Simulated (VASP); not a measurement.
# K3S4N2O14 (a cell with a defect) in VASP: molecular dynamics with PBE+D3(BJ)

Aim: the molecular dynamics of K3S4N2O14 (a cell with a defect) with PBE+D3(BJ).

Program: VASP 6.6.1. These are calculated values, not measurements. Logs are shortened: lines on timing, memory, paths and dates and some standing lists are left out, and cuts for length are marked.

## Step 1: The cell of the first run

The cell holds a defect, 23 atoms: a = 7.211 Å, b = 7.232 Å, c = 7.524 Å, α = 82.00°, β = 67.00°, γ = 75.00°.

## Step 2: Molecular dynamics, PBE+D3(BJ)

Input file INCAR:

```
PREC = Accurate ; ENCUT = 520
EDIFF = 1E-5 ; ISMEAR = -1
SIGMA = 0.05 ; LREAL = Auto
LASPH = True ; NELM = 100
ALGO = Normal ; ISIF = 2
LWAVE = False ; LCHARG = True
GGA = PE ; IVDW = 12
NBANDS = 90 ; NELECT = 146.0
IBRION = 0 ; NSW = 40
POTIM = 1.0 ; TEBEG = 1920.0
TEEND = 1920.0 ; ISYM = 0
NELMIN = 4 ; RANDOM_SEED = 88865 0 0
MDALGO = 2 ; SMASS = 0
```

Input file KPOINTS:

```
Automatic mesh
0
Gamma
  2 1 1
```

Input file POSCAR:

```
K3S4N2O14
1.0
    7.2114000000      0.0000000000      0.0000000000
    1.8716760000      6.9851890000      0.0000000000
    2.9400560000      0.2963640000      6.9199950000
K S N O
3 4 2 14
Direct
    0.1637344300      0.3768525000      0.3580366400
    0.2922869000      0.8038292600      0.9776961100
    0.7263734300      0.1655661500      0.0040413500
    0.2598928100      0.3364675500      0.7994564200
    0.7494353100      0.6303755100      0.1572560100
    0.7068426300      0.1721569600      0.6134120700
    0.2417852700      0.8450889500      0.4521165900
    0.5019259500      0.3100909600      0.5808246900
    0.4804927100      0.7019432100      0.4182507200
    0.1877465500      0.1538112400      0.8362914800
    0.9015404600      0.7798710200      0.1235370800
    0.1417319300      0.4873537400      0.6952217900
    0.7984603000      0.4205927200      0.1929949800
    0.8245342100      0.2868648000      0.6905549800
    0.1305269900      0.7305607000      0.4077843000
    0.4855453700      0.3261240100      0.4316888800
    0.5436551200      0.6655459600      0.5533588000
    0.8392580900      0.1015038400      0.4147320300
    0.1533986200      0.9001443400      0.6604813400
    0.6372371500      0.0058661900      0.7286569600
    0.3328655200      0.9735275200      0.2938911400
    0.3353746100      0.4007822500      0.9419788500
    0.6988269000      0.6953294600     -0.0217108200
```

Potentials or basis: VASP PAW PBE potentials, release 64 (K_sv, S, N, O).

Run with:

```sh
cat potpaw_PBE.64/K_sv/POTCAR potpaw_PBE.64/S/POTCAR potpaw_PBE.64/N/POTCAR potpaw_PBE.64/O/POTCAR > POTCAR
mpirun -np 1 vasp_std > vasp.out
```

OUTCAR:

```text
PREC = Accurate
   ENCUT = 520
   EDIFF = 1E-5
   ISMEAR = -1
   LREAL = Auto
   LASPH = True
   NELM = 100
   ISIF = 2
   GGA = PE
   IVDW = 12
   NELECT = 146.0
   IBRION = 0
   NSW = 40
   POTIM = 1.0
   TEBEG = 1920.0
   ISYM = 0
   NELMIN = 4
 IVDW          = 12

 ion  position               nearest neighbor table
   1  0.164  0.377  0.358-  16 2.52  15 2.57  12 2.70  14 2.87  22 2.88  21 2.88
   2  0.292  0.804  0.978-  11 2.64  10 2.64  23 2.83  19 2.87  22 2.89
   3  0.726  0.166  0.004-  14 2.30  13 2.74  20 2.85   6 2.99
   4  0.260  0.336  0.799-  10 1.49  12 1.53  22 1.55   8 1.86
   5  0.749  0.630  0.157-  13 1.48  23 1.51  11 1.66   9 2.16
   6  0.707  0.172  0.613-  20 1.46  18 1.50  14 1.62   8 1.64   3 2.99
   7  0.242  0.845  0.452-  15 1.44  21 1.45  19 1.51   9 1.71
   8  0.502  0.310  0.581-  16 1.16   6 1.64   4 1.86
   9  0.480  0.702  0.418-  17 1.24   7 1.71   5 2.16
  10  0.188  0.154  0.836-   4 1.49   2 2.64
  11  0.902  0.780  0.124-   5 1.66   2 2.64
  12  0.142  0.487  0.695-   4 1.53   1 2.70
  13  0.798  0.421  0.193-   5 1.48   3 2.74
  14  0.825  0.287  0.691-   6 1.62   3 2.30   1 2.87
  15  0.131  0.731  0.408-   7 1.44   1 2.57
  16  0.486  0.326  0.432-   8 1.16   1 2.52
  17  0.544  0.666  0.553-   9 1.24
  18  0.839  0.102  0.415-   6 1.50
  19  0.153  0.900  0.660-   7 1.51   2 2.87
  20  0.637  0.006  0.729-   6 1.46   3 2.85
  21  0.333  0.974  0.294-   7 1.45   1 2.88
  22  0.335  0.401  0.942-   4 1.55   1 2.88   2 2.89
  23  0.699  0.695  0.978-   5 1.51   2 2.83

IMPORTANT INFORMATION: All symmetrisations will be switched off!
NOSYMM: (Re-)initialisation of all symmetry stuff for point group C_1.

----------------------------------------------------------------------------------------

                                     Primitive cell

  volume of cell :     348.5809

  direct lattice vectors                    reciprocal lattice vectors
     7.211400000  0.000000000  0.000000000     0.138669329 -0.037156340 -0.057324289
     1.871676000  6.985189000  0.000000000     0.000000000  0.143160049 -0.006131144
     2.940056000  0.296364000  6.919995000     0.000000000  0.000000000  0.144508775

  length of vectors
     7.211400000  7.231599852  7.524499432     0.154582827  0.143291279  0.144508775

  position of ions in fractional coordinates (direct lattice)
     0.163734430  0.376852500  0.358036640
     0.292286900  0.803829260  0.977696110
     0.726373430  0.165566150  0.004041350
     0.259892810  0.336467550  0.799456420
     0.749435310  0.630375510  0.157256010
     0.706842630  0.172156960  0.613412070
[... 15 lines left out ...]
     0.335374610  0.400782250  0.941978850
     0.698826900  0.695329460  0.978289180

  ion indices of the primitive-cell ions
   primitive index   ion index
                 1           1
                 2           2
                 3           3
                 4           4
                 5           5
                 6           6
[... 15 lines left out ...]
                22          22
                23          23

----------------------------------------------------------------------------------------

 KPOINTS: Automatic mesh

Automatic generation of k-mesh.
 Grid dimensions read from file:
 generate k-points for:    2    1    1

 Generating k-lattice:

  Cartesian coordinates                     Fractional coordinates (reciprocal lattice)
     0.069334665 -0.018578170 -0.028662144     0.500000000  0.000000000  0.000000000
     0.000000000  0.143160049 -0.006131144     0.000000000  1.000000000 -0.000000000
     0.000000000  0.000000000  0.144508775     0.000000000  0.000000000  1.000000000

  Length of vectors
     0.077291414  0.143291279  0.144508775

  Shift w.r.t. Gamma in fractional coordinates (k-lattice)
     0.000000000  0.000000000  0.000000000

 Subroutine IBZKPT returns following result:
 ===========================================

 Found      2 irreducible k-points:

 Following reciprocal coordinates:
            Coordinates               Weight
  0.000000  0.000000  0.000000      1.000000
  0.500000  0.000000  0.000000      1.000000
   k-points           NKPTS =      2   k-points in BZ     NKDIM =      2   number of bands    NBANDS=     90
   number of dos      NEDOS =    301   number of ions     NIONS =     23
   total plane-waves  NPLWV = 163296
   dimension x,y,z NGX =    54 NGY =   54 NGZ =   56
   dimension x,y,z NGXF=   108 NGYF=  108 NGZF=  112
   ions per type =               3   4   2  14
   NGX,Y,Z   is equivalent  to a cutoff of  12.45, 12.41, 12.37 a.u.
   NGXF,Y,Z  is equivalent  to a cutoff of  24.90, 24.83, 24.75 a.u.
 SYSTEM =  unknown system
   PREC   = accura    normal or accurate (medium, high low for compatibility)
   ISTART =      0    job   : 0-new  1-cont  2-samecut
   ICHARG =      2    charge: 1-file 2-atom 10-const
   ISPIN  =      1    spin polarized calculation?
   LNONCOLLINEAR =      F non collinear calculations
   LSORBIT =      F    spin-orbit coupling
   LASPH  =      T    aspherical Exc in radial PAW
   ENCUT  =  520.0 eV  38.22 Ry    6.18 a.u.  13.41 13.45 13.99*2*pi/ulx,y,z
   NELM   =    100;   NELMIN=  4; NELMDL= -5     # of ELM steps
   EDIFF  = 0.1E-04   stopping-criterion for ELM
   LREAL  =      T    real-space projection
   EDIFFG = 0.1E-03   stopping-criterion for IOM
   NSW    =     40    number of steps for IOM
   IBRION =      0    ionic relax: 0-MD 1-quasi-New 2-CG
   NFREE  =      0    steps in history (QN), initial steepest desc. (CG)
   ISIF   =      2    stress and relaxation
   ISYM   =      0    0-nonsym 1-usesym 2-fastsym
   POTIM  = 1.0000    time-step for ionic-motion
   TEBEG  = 1920.0;   TEEND  =1920.0 temperature during run
   PSTRESS=    0.0 pullay stress
   NELECT =     146.0000    total number of electrons
   NUPDOWN=      -1.0000    fix difference up-down
   EMIN   =  10.00;   EMAX   =-10.00  energy-range for DOS
   EFERMI =   0.00;   METHOD = LEGACY
   ISMEAR =    -1;   SIGMA  =   0.05  broadening in eV -4-tet -1-fermi 0-gaus
   EFERMI_NEDOS =   21; number of points for ismear=-14 and -15
   IALGO  =     38    algorithm
   IMIX   =      4    mixing-type and parameters
     AMIX     =   0.40;   BMIX     =  1.00
     AMIX_MAG =   1.60;   BMIX_MAG =  1.00
  volume/ion in A,a.u.               =      15.16       102.28
  Fermi-wavevector in a.u.,A,eV,Ry     =   1.224874  2.314675 20.413029  1.500315
  Thomas-Fermi vector in A             =   2.359932
   LORBIT       =      0    0 simple, 1 ext, 2 COOP (PROOUT), +10 PAW based schemes
   GGA     = PE    functional components
   LHFCALC =     F    Hartree Fock is set to
   AEXX    =    0.0000 exact exchange contribution
   IVDW    =    12    specifies the selected vdW correction
   LEPSILON=     F    determine dielectric tensor
   LRPA    =     F    only Hartree local field effects (RPA)
 molecular dynamics for ions
 non-spin polarized calculation
  energy-cutoff  :      520.00
  volume of cell :      348.58
 maximum number of plane-waves:      9377
 NGX is ok and might be reduce to    54
   NGX = 27   NGY = 27   NGZ = 27

--------------------------------------- Ionic step        1  -------------------------------------------

 number of electron     146.0000015 magnetization

 Free energy of the ion-electron system (eV)
  ---------------------------------------------------
  ext. energy  EPLUGINS =         0.00000000
  ---------------------------------------------------
  free energy    TOTEN  =      -126.78587536 eV

  energy without entropy =     -126.78560276  energy(sigma->0) =     -126.78573906

------------------------ aborting loop because EDIFF is reached ----------------------------------------

 Edisp (eV)   -2.84136

 E8    (eV) :    -1.0224

  FORCE on cell =-STRESS in cart. coord.  units (eV):
  Direction    XX          YY          ZZ          XY          YZ          ZX
  --------------------------------------------------------------------------------------
  -------------------------------------------------------------------------------------
  Total       4.28578     0.94618     8.46232   -13.97568    -5.14681     2.89595
  in kB      19.69867     4.34889    38.89526   -64.23621   -23.65623    13.31059
  external pressure =       20.98 kB  Pullay stress =        0.00 kB
[... 186 lines left out ...]
  ENERGY OF THE ELECTRON-ION-THERMOSTAT SYSTEM (eV)
  ---------------------------------------------------
% ion-electron   TOTEN  =      -129.608996  see above
  kinetic energy EKIN   =         5.443319
  kin. lattice  EKIN_LAT=         0.000000  (temperature 1914.14 K)
  nose potential ES     =        -0.000870
  nose kinetic   EPS    =         0.000004
  ---------------------------------------------------
  total energy   ETOTAL =      -124.166543 eV

[... ionic steps 4 to 37 ...]

--------------------------------------- Ionic step       38  -------------------------------------------

 number of electron     145.9999997 magnetization

------------------------ aborting loop because EDIFF is reached ----------------------------------------

 Edisp (eV)   -2.85500

 E8    (eV) :    -1.0290
[... 123 lines left out ...]
  ENERGY OF THE ELECTRON-ION-THERMOSTAT SYSTEM (eV)
  ---------------------------------------------------
% ion-electron   TOTEN  =      -130.778962  see above
  kinetic energy EKIN   =         4.770527
  kin. lattice  EKIN_LAT=         0.000000  (temperature 1677.56 K)
  nose potential ES     =         1.718718
  nose kinetic   EPS    =         0.124166
  ---------------------------------------------------
  total energy   ETOTAL =      -124.165552 eV

--------------------------------------- Ionic step       40  -------------------------------------------

 number of electron     145.9999977 magnetization

 Free energy of the ion-electron system (eV)
  ---------------------------------------------------
  ext. energy  EPLUGINS =         0.00000000
  ---------------------------------------------------
  free energy    TOTEN  =      -128.02990854 eV

  energy without entropy =     -128.02990823  energy(sigma->0) =     -128.02990838

 E-fermi :   1.6402     XC(G=0):  -8.6627

 val. band max:        0.8344500581   @ k =   0.5000   0.0000   0.0000
 cond. band min:       2.4322696545   @ k =   0.0000   0.0000   0.0000
 fundamental gap:      1.5978195963
 Fermi energy:         1.6402018009

 k-point     1 :       0.0000    0.0000    0.0000
  band No.  band energies     occupation
      1     -28.0393      2.00000
      2     -27.7783      2.00000
      3     -27.0914      2.00000
      4     -24.2279      2.00000
      5     -23.1265      2.00000
      6     -23.0932      2.00000
[... 77 lines left out ...]
     84       7.7707      0.00000
     85       7.9070      0.00000

 k-point     2 :       0.5000    0.0000    0.0000
  band No.  band energies     occupation
      1     -28.0392      2.00000
      2     -27.7782      2.00000
      3     -27.0913      2.00000
      4     -24.2265      2.00000
      5     -23.1387      2.00000
      6     -23.0890      2.00000
[... 77 lines left out ...]
     84       7.6111      0.00000
     85       7.6735      0.00000
 [bands above 85 left out]

------------------------ aborting loop because EDIFF is reached ----------------------------------------

 Edisp (eV)   -2.85585

 E8    (eV) :    -1.0293

  FORCE on cell =-STRESS in cart. coord.  units (eV):
  Direction    XX          YY          ZZ          XY          YZ          ZX
  --------------------------------------------------------------------------------------
  -------------------------------------------------------------------------------------
  Total       7.31633     9.40777    11.68259    -1.98872     2.07967     2.66800
  in kB      33.62793    43.24082    53.69654    -9.14071     9.55877    12.26288
  external pressure =       43.52 kB  Pullay stress =        0.00 kB
[... 44 lines left out ...]
  ENERGY OF THE ELECTRON-ION-THERMOSTAT SYSTEM (eV)
  ---------------------------------------------------
% ion-electron   TOTEN  =      -130.885759  see above
  kinetic energy EKIN   =         5.046171
  kin. lattice  EKIN_LAT=         0.000000  (temperature 1774.49 K)
  nose potential ES     =         1.529141
  nose kinetic   EPS    =         0.142935
  ---------------------------------------------------
  total energy   ETOTAL =      -124.167512 eV
```

Wall time 60 min (1 thread of AMD EPYC 7R43 (Zen 3), shared host); peak memory 0.48 GiB.

Results:

```
Dispersion energy per atom : -0.124 eV
```

The path:
```tsv
step	potential energy change (eV)	largest force (eV/Å)	pressure (GPa)	volume (Å³)	temperature (K)
1	0.0000	8.8031	2.10	348.58	1915
2	0.0520	10.0858	2.62	348.58	1903
3	0.0182	9.9094	3.09	348.58	1914
4	-0.0818	8.3813	3.47	348.58	1948
5	-0.1793	6.2780	3.86	348.58	1980
6	-0.2168	7.0981	4.29	348.58	1990
7	-0.1982	8.9709	4.78	348.58	1981
8	-0.1869	10.1954	5.27	348.58	1972
9	-0.2604	10.4692	5.68	348.58	1991
10	-0.4567	10.5585	5.98	348.58	2050
11	-0.7462	9.7699	6.19	348.58	2135
12	-1.0432	8.2269	6.38	348.58	2216
13	-1.2477	6.2071	6.65	348.58	2255
14	-1.2920	6.2718	7.06	348.58	2230
15	-1.1713	7.3464	7.57	348.58	2141
16	-0.9490	9.1751	8.08	348.58	2013
17	-0.7351	11.0223	8.46	348.58	1889
18	-0.6412	11.8987	8.55	348.58	1810
19	-0.7287	11.6931	8.30	348.58	1795
20	-0.9804	10.5215	7.70	348.58	1840
21	-1.3141	8.7001	6.87	348.58	1912
22	-1.6261	6.6143	5.96	348.58	1977
23	-1.8349	6.1545	5.09	348.58	2003
24	-1.9048	7.2215	4.36	348.58	1979
25	-1.8461	8.3505	3.77	348.58	1911
26	-1.6985	8.8454	3.33	348.58	1813
27	-1.5139	8.5229	2.95	348.58	1707
28	-1.3446	7.4483	2.59	348.58	1614
29	-1.2337	8.5320	2.19	348.58	1548
30	-1.1981	8.5404	1.73	348.58	1515
31	-1.2179	7.4406	1.25	348.58	1510
32	-1.2481	7.6820	0.84	348.58	1516
33	-1.2492	8.3659	0.59	348.58	1520
34	-1.2092	8.9481	0.58	348.58	1518
35	-1.1440	9.3588	0.79	348.58	1516
36	-1.0831	9.6579	1.23	348.58	1522
37	-1.0555	9.8577	1.84	348.58	1548
38	-1.0784	9.6976	2.58	348.58	1600
39	-1.1517	9.2378	3.43	348.58	1678
40	-1.2585	8.5578	4.35	348.58	1774
```

Caveat: the k points lie up to 0.91 Å⁻¹ apart; the cell carries a net charge on a neutralising background, which shifts energy and pressure; the cell is charged against a uniform background, so pressure and absolute levels hang on convention; the standard files for N, O and F lose accuracy on very short bonds.
